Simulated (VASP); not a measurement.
Wanted: the native input for a VASP 6.6.1 run.

```yaml
Task: single point
Functional: PBEsol
Potentials_or_basis: VASP PAW PBE potentials, release 64 (Ta_sv_GW, O)
Cutoff: 700 eV
k_mesh: 8 × 8 × 6
Occupations: gaussian, width 0.05 eV
Spin: no spin polarisation
Dipole_correction: no
Further_INCAR_settings: ALGO = Normal; EDIFF = 1e-06; NBANDS = 37
```

The structure of Ta2O5 lies in POSCAR:

```
Ta2O5
1.0
    2.9769574897     -2.5253504561      0.0166874682
    2.9769574897      2.5253504561      0.0166874682
   -2.6922066584      0.0000000000      5.0872750641
Ta O
2 5
Direct
    0.2312115468      0.1509661098      0.2922341406
    0.8490338902      0.7687884532      0.7077658594
    0.6331897694      0.2241584648      0.6514832749
    0.2412721201      0.1119475761      0.9563142977
    0.2723977143      0.7276022857      0.5000000000
    0.8880524239      0.7587278799      0.0436857023
    0.7758415352      0.3668102306      0.3485167251
```

This cell differs from its parent crystal: strain +0.0050 x Voigt [1, -1, 0, 0, 0, 0].

These files were run (other wordings do the same):

INCAR

```
ALGO = Normal
EDIFF = 1E-6
ENCUT = 700
GGA = PS
GGA_COMPAT = False
ISIF = 2
ISMEAR = 0
LASPH = True
LCHARG = True
LELF = True
LREAL = False
LVHAR = True
LWAVE = False
NBANDS = 37
NELM = 120
PREC = Accurate
SIGMA = 0.05
```

KPOINTS

```
k-points
0
Gamma
  8 8 6
```

Potentials or basis: VASP PAW PBE potentials, release 64 (Ta_sv_GW, O).

The run is started by

```sh
$ cat potpaw_PBE.64/Ta_sv_GW/POTCAR potpaw_PBE.64/O/POTCAR > POTCAR
$ mpirun -np 1 vasp_std > vasp.out
```

It gave:

The pressure is 0.0 GPa. The largest force is 0.106 eV/Å and the band gap on the k mesh is 2.38 eV (least direct gap 2.83 eV).

Caveat: the cell differs from its parent crystal (strain +0.0050 x Voigt [1, -1, 0, 0, 0, 0]); the PAW data sets were made with another functional, which shifts forces and pressure a little; spin-orbit coupling is left out, which moves the levels of the heavy elements.

It took 12 min on 1 thread of Intel(R) Xeon(R) Platinum 8259CL CPU @ 2.50GHz (Skylake/Cascade Lake), with other jobs on the host, peak memory 0.54 GiB.
